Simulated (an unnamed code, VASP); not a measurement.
## LiBH4: VASP beside the unnamed code

Wanted: the spread between two codes on one cell, functional and k mesh. The cell is taken from a series of runs on this material, whose earlier steps may have relaxed, scaled, displaced or heated it; both programs get it as it stands.

Program: the unnamed code. Level of theory: plane waves, with VASP 6.6.1 beside it; HSE06 with D3(BJ). Results are calculated unless marked as measured.

**1. The structure**

The structure is hexagonal, space group P6_3mc (No. 186). Conventional cell: a = 4.172 Å, b = 4.172 Å, c = 7.094 Å, α = 90.00°, β = 90.00°, γ = 120.00°. Li has 7 H at 1.87 to 2.09 Å and 3 B at 2.45 Å nearest. B has 4 H at 1.21 to 1.22 Å and 3 Li at 2.45 Å nearest. H has 1 B at 1.21 Å and 1 Li at 1.87 Å nearest. Nearest to H lie 1 B at 1.22 Å and 3 H at 1.98 to 1.99 Å and 2 Li at 2.09 Å. Farther neighbours are not listed.

As a file:

```cif
data_structure
_symmetry_space_group_name_H-M 'P 1'
_symmetry_Int_Tables_number 1
_cell_length_a 4.1715
_cell_length_b 4.1715
_cell_length_c 7.0936
_cell_angle_alpha 90.000
_cell_angle_beta 90.000
_cell_angle_gamma 120.000
_cell_volume 106.90
loop_
_atom_site_label
_atom_site_type_symbol
_atom_site_fract_x
_atom_site_fract_y
_atom_site_fract_z
_atom_site_occupancy
Li1 Li 0.33333 0.66667 0.10323 1
Li2 Li 0.66667 0.33333 0.60323 1
B3 B 0.33333 0.66667 0.53755 1
B4 B 0.66667 0.33333 0.03755 1
H5 H 0.33333 0.66667 0.36683 1
H6 H 0.66667 0.33333 0.86683 1
H7 H 0.17511 0.35022 0.59579 1
H8 H 0.64978 0.82489 0.59579 1
H9 H 0.17511 0.82489 0.59579 1
H10 H 0.82489 0.64978 0.09579 1
H11 H 0.35022 0.17511 0.09579 1
H12 H 0.82489 0.17511 0.09579 1
```

**2. The unnamed code: single point, HSE06 with D3(BJ)**

Unnamed-code runs on PAW files that the input asks for by source.

With cell and atoms fixed, the geometry can't cause a difference; cores, projectors, grids and the points listed under the comparison can.

input.yaml reads:

```yaml
crystal:
  lattice:
    - [4.1715282786, 0.0, 0.0]
    - [-2.0857641393, 3.6126494618, 0.0]
    - [0.0, 0.0, 7.0936211956]
  atoms:
    - { symbol: Li, position: [0.3333333333, 0.6666666667, 0.1032324665] }
    - { symbol: Li, position: [0.6666666667, 0.3333333333, 0.6032324665] }
    - { symbol: B, position: [0.3333333333, 0.6666666667, 0.5375538929] }
    - { symbol: B, position: [0.6666666667, 0.3333333333, 0.0375538929] }
    - { symbol: H, position: [0.3333333333, 0.6666666667, 0.3668323669] }
    - { symbol: H, position: [0.6666666667, 0.3333333333, 0.8668323669] }
    - { symbol: H, position: [0.1751107099, 0.3502214199, 0.5957857546] }
    - { symbol: H, position: [0.6497785801, 0.8248892901, 0.5957857546] }
    - { symbol: H, position: [0.1751107099, 0.8248892901, 0.5957857546] }
    - { symbol: H, position: [0.8248892901, 0.6497785801, 0.0957857546] }
    - { symbol: H, position: [0.3502214199, 0.1751107099, 0.0957857546] }
    - { symbol: H, position: [0.8248892901, 0.1751107099, 0.0957857546] }
kpoints:
  mp_grid: { grid: [5, 5, 3] }
hamiltonian:
  xc: hse06
  pseudopotentials: { kind: paw, source: dft }
  dispersion: d3bj
scf:
  occupations: { method: fixed }
  n_extra_bands: 8
  lower_state_search: "off"
  convergence: { dr2_threshold: 1.0e-09 }
output:
  eigenvalues: true
```

Started as:

```sh
$ dft run input.yaml --threads 32 --pin off --max-ram 82944MiB --backend cuda --events-out ev --progress --plain --runs-dir out --devices 1 --max-vram 78GiB
```

Numbers of over 12 decimals in the logs are rounded to 6 here.

The program printed:

```text
scf.n_extra_bands = 8 over 10 filled bands (N_el = 20.0): the run solves 18 bands
GPUs: using 1 of 1 available (devices: 1).
Engine: dft, aarch64-unknown-linux-gnu
Pseudopotentials: kind: paw
Pseudopotential: Li, paw, valence charge 3, recommended cutoff 780 eV (normal), Li.paw
Pseudopotential: B, paw, valence charge 3, recommended cutoff 710 eV (normal), B.paw
Pseudopotential: H, paw, valence charge 1, recommended cutoff 800 eV (normal), H.paw
Functional definition: HSE06
  parameter a = 0.25
  parameter omega = 0.11/bohr
  exchange = pbe_x - a*pbe_x_sr(omega) + a*exact_x_sr(omega)
  correlation = pbe_c
davidson cushion auto → on  (no smearing: the cushion is to keep the highest requested band from converging to the state above it; pin scf.eigensolver.cushion to override)
device memory: the entry about to start is reckoned to put 1.2 GiB on a device that reports 152.7 GiB free (of which the cap on the GPU budget leaves the run 78.0 GiB)
GPU FFT provider: cuFFT
GPU libraries: cuBLAS 13.8.1, cuFFT 12.4.0, cuSOLVER 12.3.2
GPU matrix products: emulated (plane waves: as basis.precision tells), large ones in fixed point in workspaces of 1.00 GiB
Crystal: 12 atoms, lattice volume = 106.903 Å³
Basis set: ecut = 800 eV, 5505 PW (Γ)
Bands: 18, of which v1, the nominal top of the filled ones, is band 10 counted from 1 (9 counted from 0)
Symmetry: 12 space group operations
Space group: P63mc (ITA 186), of the structure as read, at distance tolerance 4.7e-5 Å
k-points: 10 of 75 (time reversal used)
Non-local potential: Li, projectors of the file, l = 0: 2, l = 1: 1, l = 2: 2
Non-local potential: B, projectors of the file, l = 0: 3, l = 1: 2
Non-local potential: H, projectors of the file, l = 0: 2, l = 1: 1, l = 2: 1
PAW form: soft (Blöchl's): semilocal exchange-correlation on the pseudo side does not see the compensation charge
PAW frozen core: B, regenerated for the run's functional, and the local potential with it (the file was generated under x = pbe(κ = 0.804, μ = 0.219515), c = pbe(β = 0.066725))
PAW one-centre angular grid: Li, 110 points (default); XC on 64 Gauss nodes
PAW one-centre angular grid: B, 110 points (default); XC on 64 Gauss nodes
PAW one-centre angular grid: H, 110 points (default); XC on 64 Gauss nodes
Initial density: superposition of atomic densities (chi_scale 0.1, normalization cell, long waves kept (reshape's long-wave potential 0.00 eV rms))
Initial wavefunctions: pseudopotential atomic-orbital guess
GPU buffer pool allocated for 115200 grid points (all kernels)
GPU transforms: local potential and band sums: pruned to the plane-wave sphere, on 40×40×72
Functional: x = pbe(κ = 0.804, μ = 0.219515), c = pbe(β = 0.066725), warm-up for x = pbe(κ = 0.804, μ = 0.219515) + 0.25 (exact − pbe) at short range (hse, ω = 0.207870 Å⁻¹), c = pbe(β = 0.066725); HSE06 as pw.x's `hse` composes it (authors' and Libxc's form: `xc: wpbeh`)
SCF iter   1: F=—  HF=-857.471893 eV  |F-HF|=—  |Δ(HF+E_count)|=         —  Δρ=9.72e-2  dr2=1.35e1  ethr=1.00e-1  ⟨swp⟩=5.7  Hψ=703  notcnv=0
preconditioner: auto → none  [insulator: Δε(μ)=8.642 eV  Ē_g=12.692 eV  n_scr=22 (ndim 8)  ℏωp=14.4 eV  f_vac=0.000]
iter 2 solved again at ethr=5.03e-3 eV; its pass at ethr=6.75e-2 eV (dr2=1.01e0 eV) is discarded
SCF iter   2: F=—  HF=-852.978873 eV  |F-HF|=—  |Δ(HF+E_count)|=    4.49e0  Δρ=3.75e-2  dr2=1.03e0  ethr=5.03e-3  ⟨swp⟩=2.9  Hψ=890  notcnv=0
SCF iter   3: F=—  HF=-852.708593 eV  |F-HF|=—  |Δ(HF+E_count)|=   2.70e-1  Δρ=1.15e-2  dr2=1.09e-1  ethr=5.03e-3  ⟨swp⟩=2.0  Hψ=400  notcnv=0
SCF iter   4: F=-852.693873 eV  HF=-852.693559 eV  |F-HF|=3.14e-4  |Δ(HF+E_count)|=   1.50e-2  Δρ=1.10e-3  dr2=1.08e-3  ethr=5.44e-4  ⟨swp⟩=3.0  Hψ=443  notcnv=0
SCF 1 stopped early in 4 iterations: F = -852.693873 eV  dr2 = 1.08e-3
  greatest PAW one-centre occupation: 0.923 electrons in one spin orbital (limit 2), on the Li atom at site 1 (counted from 0), in its partial waves of l = 0
device memory: the entry about to start is reckoned to put 1.8 GiB (of the 2.0 GiB reckoned in all, the device holds 0.1 GiB already) on a device that reports 152.6 GiB free (of which the cap on the GPU budget leaves the run 77.9 GiB)
GPU FFT provider: cuFFT
GPU libraries: cuBLAS 13.8.1, cuFFT 12.4.0, cuSOLVER 12.3.2
GPU matrix products: emulated (plane waves: as basis.precision tells), large ones in fixed point in workspaces of 1.00 GiB
Initial density: handed on by an earlier stage of this run
Initial wavefunctions: those handed on with the density
GPU buffer pool allocated for 115200 grid points (all kernels)
GPU transforms: local potential and band sums: pruned to the plane-wave sphere, on 40×40×72
Functional: x = pbe(κ = 0.804, μ = 0.219515) + 0.25 (exact − pbe) at short range (hse, ω = 0.207870 Å⁻¹), c = pbe(β = 0.066725); HSE06 as pw.x's `hse` composes it (authors' and Libxc's form: `xc: wpbeh`)
Exchange kernel: α = 0.2500, screened, ω = 0.2079 Å⁻¹, Wigner–Seitz truncation, v(0) = 1045.7188 eV·Å³, q-mesh 5×5×3, nearest image of the exchange supercell L = 20.86 Å, pair-density grid 24×24×40, without the augmentation charges, whose exchange is taken in its separable form by FFT convolution over the k-point mesh (sized by the pseudopotential files, 36×36×72 at the most), smooth part of the exact exchange by density-matrix convolution in up to 6.59 GiB of GPU memory as planned if the GPU has room (build and FFT work areas not counted)
Frozen-core exchange: fock
SCF iter   1: F=—  HF=-853.424855 eV  |F-HF|=—  |Δ(HF+E_count)|=         —  Δρ=3.10e-3  dr2=4.55e-3  ethr=5.38e-5  ⟨swp⟩=5.8  Hψ=806  notcnv=0
preconditioner: auto → none  [insulator: Δε(μ)=8.226 eV  Ē_g=12.956 eV  n_scr=22 (ndim 8)  ℏωp=14.4 eV  f_vac=0.049]
SCF iter   2: F=—  HF=-853.424951 eV  |F-HF|=—  |Δ(HF+E_count)|=   9.58e-5  Δρ=1.48e-3  dr2=1.02e-3  ethr=2.07e-5  ⟨swp⟩=3.0  Hψ=440  notcnv=0
SCF iter   3: F=—  HF=-853.428312 eV  |F-HF|=—  |Δ(HF+E_count)|=   3.36e-3  Δρ=3.10e-4  dr2=8.27e-5  ethr=3.81e-6  ⟨swp⟩=3.9  Hψ=578  notcnv=0
SCF iter   4: F=—  HF=-853.428293 eV  |F-HF|=—  |Δ(HF+E_count)|=   1.99e-5  Δρ=2.44e-5  dr2=6.22e-6  ethr=3.69e-7  ⟨swp⟩=3.0  Hψ=486  notcnv=0
SCF iter   5: F=-853.428334 eV  HF=-853.428336 eV  |F-HF|=1.71e-6  |Δ(HF+E_count)|=   4.33e-5  Δρ=5.81e-5  dr2=3.05e-6  ethr=2.40e-9  ⟨swp⟩=5.5  Hψ=757  notcnv=0  defer=3
SCF 2 stopped early in 5 iterations: F = -853.428334 eV  dr2 = 3.05e-6
  greatest PAW one-centre occupation: 0.925 electrons in one spin orbital (limit 2), on the Li atom at site 0 (counted from 0), in its partial waves of l = 0
hybrid outer 1: dexx = +3.560e-3 eV, tail = 8.10e-6 eV
GPU FFT provider: cuFFT
GPU libraries: cuBLAS 13.8.1, cuFFT 12.4.0, cuSOLVER 12.3.2
GPU matrix products: emulated (plane waves: as basis.precision tells), large ones in fixed point in workspaces of 1.00 GiB
GPU buffer pool allocated for 115200 grid points (all kernels)
GPU transforms: local potential and band sums: pruned to the plane-wave sphere, on 40×40×72
Exchange kernel: α = 0.2500, screened, ω = 0.2079 Å⁻¹, Wigner–Seitz truncation, v(0) = 1045.7188 eV·Å³, q-mesh 5×5×3, nearest image of the exchange supercell L = 20.86 Å, pair-density grid 24×24×40, without the augmentation charges, whose exchange is taken in its separable form by FFT convolution over the k-point mesh (sized by the pseudopotential files, 36×36×72 at the most), smooth part of the exact exchange by density-matrix convolution in up to 6.59 GiB of GPU memory as planned if the GPU has room (build and FFT work areas not counted)
Frozen-core exchange: fock
SCF iter   1: F=—  HF=-853.428328 eV  |F-HF|=—  |Δ(HF+E_count)|=         —  Δρ=1.60e-5  dr2=1.42e-7  ethr=2.03e-7  ⟨swp⟩=2.9  Hψ=410  notcnv=0
preconditioner: auto → none  [insulator: Δε(μ)=8.264 eV  Ē_g=12.977 eV  n_scr=22 (ndim 8)  ℏωp=14.4 eV  f_vac=0.066]
SCF iter   2: F=—  HF=-853.428328 eV  |F-HF|=—  |Δ(HF+E_count)|=   6.31e-9  Δρ=6.51e-6  dr2=2.04e-8  ethr=6.82e-10  ⟨swp⟩=4.2  Hψ=630  notcnv=0
iter 3 solved again at ethr=3.96e-12 eV; its pass at ethr=7.29e-11 eV (dr2=7.92e-10 eV) is discarded
SCF iter   3: F=—  HF=-853.428328 eV  |F-HF|=—  |Δ(HF+E_count)|=  4.64e-10  Δρ=1.30e-6  dr2=8.92e-9  ethr=3.96e-12  ⟨swp⟩=2.9  Hψ=899  notcnv=0
SCF iter   4: F=—  HF=-853.428328 eV  |F-HF|=—  |Δ(HF+E_count)|=   5.21e-8  Δρ=2.44e-6  dr2=6.42e-9  ethr=3.96e-12  ⟨swp⟩=5.6  Hψ=785  notcnv=0  defer=4
SCF iter   5: F=-853.428328 eV  HF=-853.428328 eV  |F-HF|=4.43e-11  |Δ(HF+E_count)|=   2.43e-9  Δρ=3.91e-7  dr2=1.78e-10  ethr=3.96e-12  ⟨swp⟩=3.5  Hψ=587  notcnv=0
SCF 3 converged in 5 iterations: F = -853.428328 eV  dr2 = 1.78e-10
  greatest PAW one-centre occupation: 0.925 electrons in one spin orbital (limit 2), on the Li atom at site 1 (counted from 0), in its partial waves of l = 0
hybrid outer 2: dexx = +5.560e-8 eV, tail = 6.18e-10 eV, Δε = 5.76e-4 eV (about 1.02e-5 eV left of the loop's levels)
hybrid SCF converged: 2 outer / 10 inner (+4 warm-up), last move |dexx| = 5.56e-8 eV, tail = 6.18e-10 eV
Stability not checked: this state was not tested for a lower state beside it, because the functional holds exact exchange (a hybrid, or Hartree-Fock), whose exchange loop this test does not read (fock_operator; see scf.lower_state_search)
Free energy (F): -853.428328 eV
Frozen-core exchange: fock
Harris-Foulkes:  -853.428328 eV  (|F-HF|=4.43e-11)
Internal energy: -853.428328 eV  (E = F + TS)
E sigma→0 (E₀):  -853.428328 eV
Fermi energy:    -3.671627 eV
--- Per-component energies (eV) ---
  E_band       = -295.789247
  E_kinetic    = 349.211085
  E_local      = -708.331933  (includes V_loc(G=0)·N_el)
  E_nonlocal   = -20.186678
  E_hartree    = 205.621046
  E_xc         = -155.559996
  E_vxc        = -188.642710  (∫ρ·V_xc dr)
  E_exx        = -48.723577  (= α·E_x^exact, valence–valence)
  E_paw        = -189.482459  (= ΣΔE_a)
  E_vpaw       = -41.633857  (= ΣTr[D̂ρ^β])
  E_aug_tail   = -0.000133  (compensation charges beyond the density's cutoff)
  E_ewald      = -285.104999
  E_disp       = -0.845154  (pairwise vdW)
  E_core_change = -0.025529  (= ΣΔE_core)
  E_smearing   = -0.000000  (= −TS)
  E_closure    = 0.000000  (closes the sum)
  Σ components = -853.428328   (vs F -853.428328, Δ=0.00e0)
--- Band table (eV; the first three rows and the last of 10) ---
[... rows of the band table ...]
```

Elapsed: 3.1 s, on 1 × NVIDIA GB200 (shared by up to 2 runs) with 32 threads of Arm Neoverse V2, shared host; peak memory 1.3 GiB.

Reading the cycles: dr2 is the Hartree energy of the density residual (eV), the measure of convergence; HF is the Harris–Foulkes estimate of the energy, which meets the free energy F at convergence.

(Continued in part 2 of 2.)

[Lines on the potential files, build, host, timing and source positions are cut from VASP's logs without a mark.]

[Logs are printed without paths, hosts, clocks, repeated set-up lines and the standing remarks that a program may print on its own settings, such as how far it seeks lower states.]

[Hosts, paths, dates, database ids (printed as entryN), source tags and the programs' standing remarks are cut or masked in the printed files.]

[VASP runs that did not converge can be left out without a line of their own.]
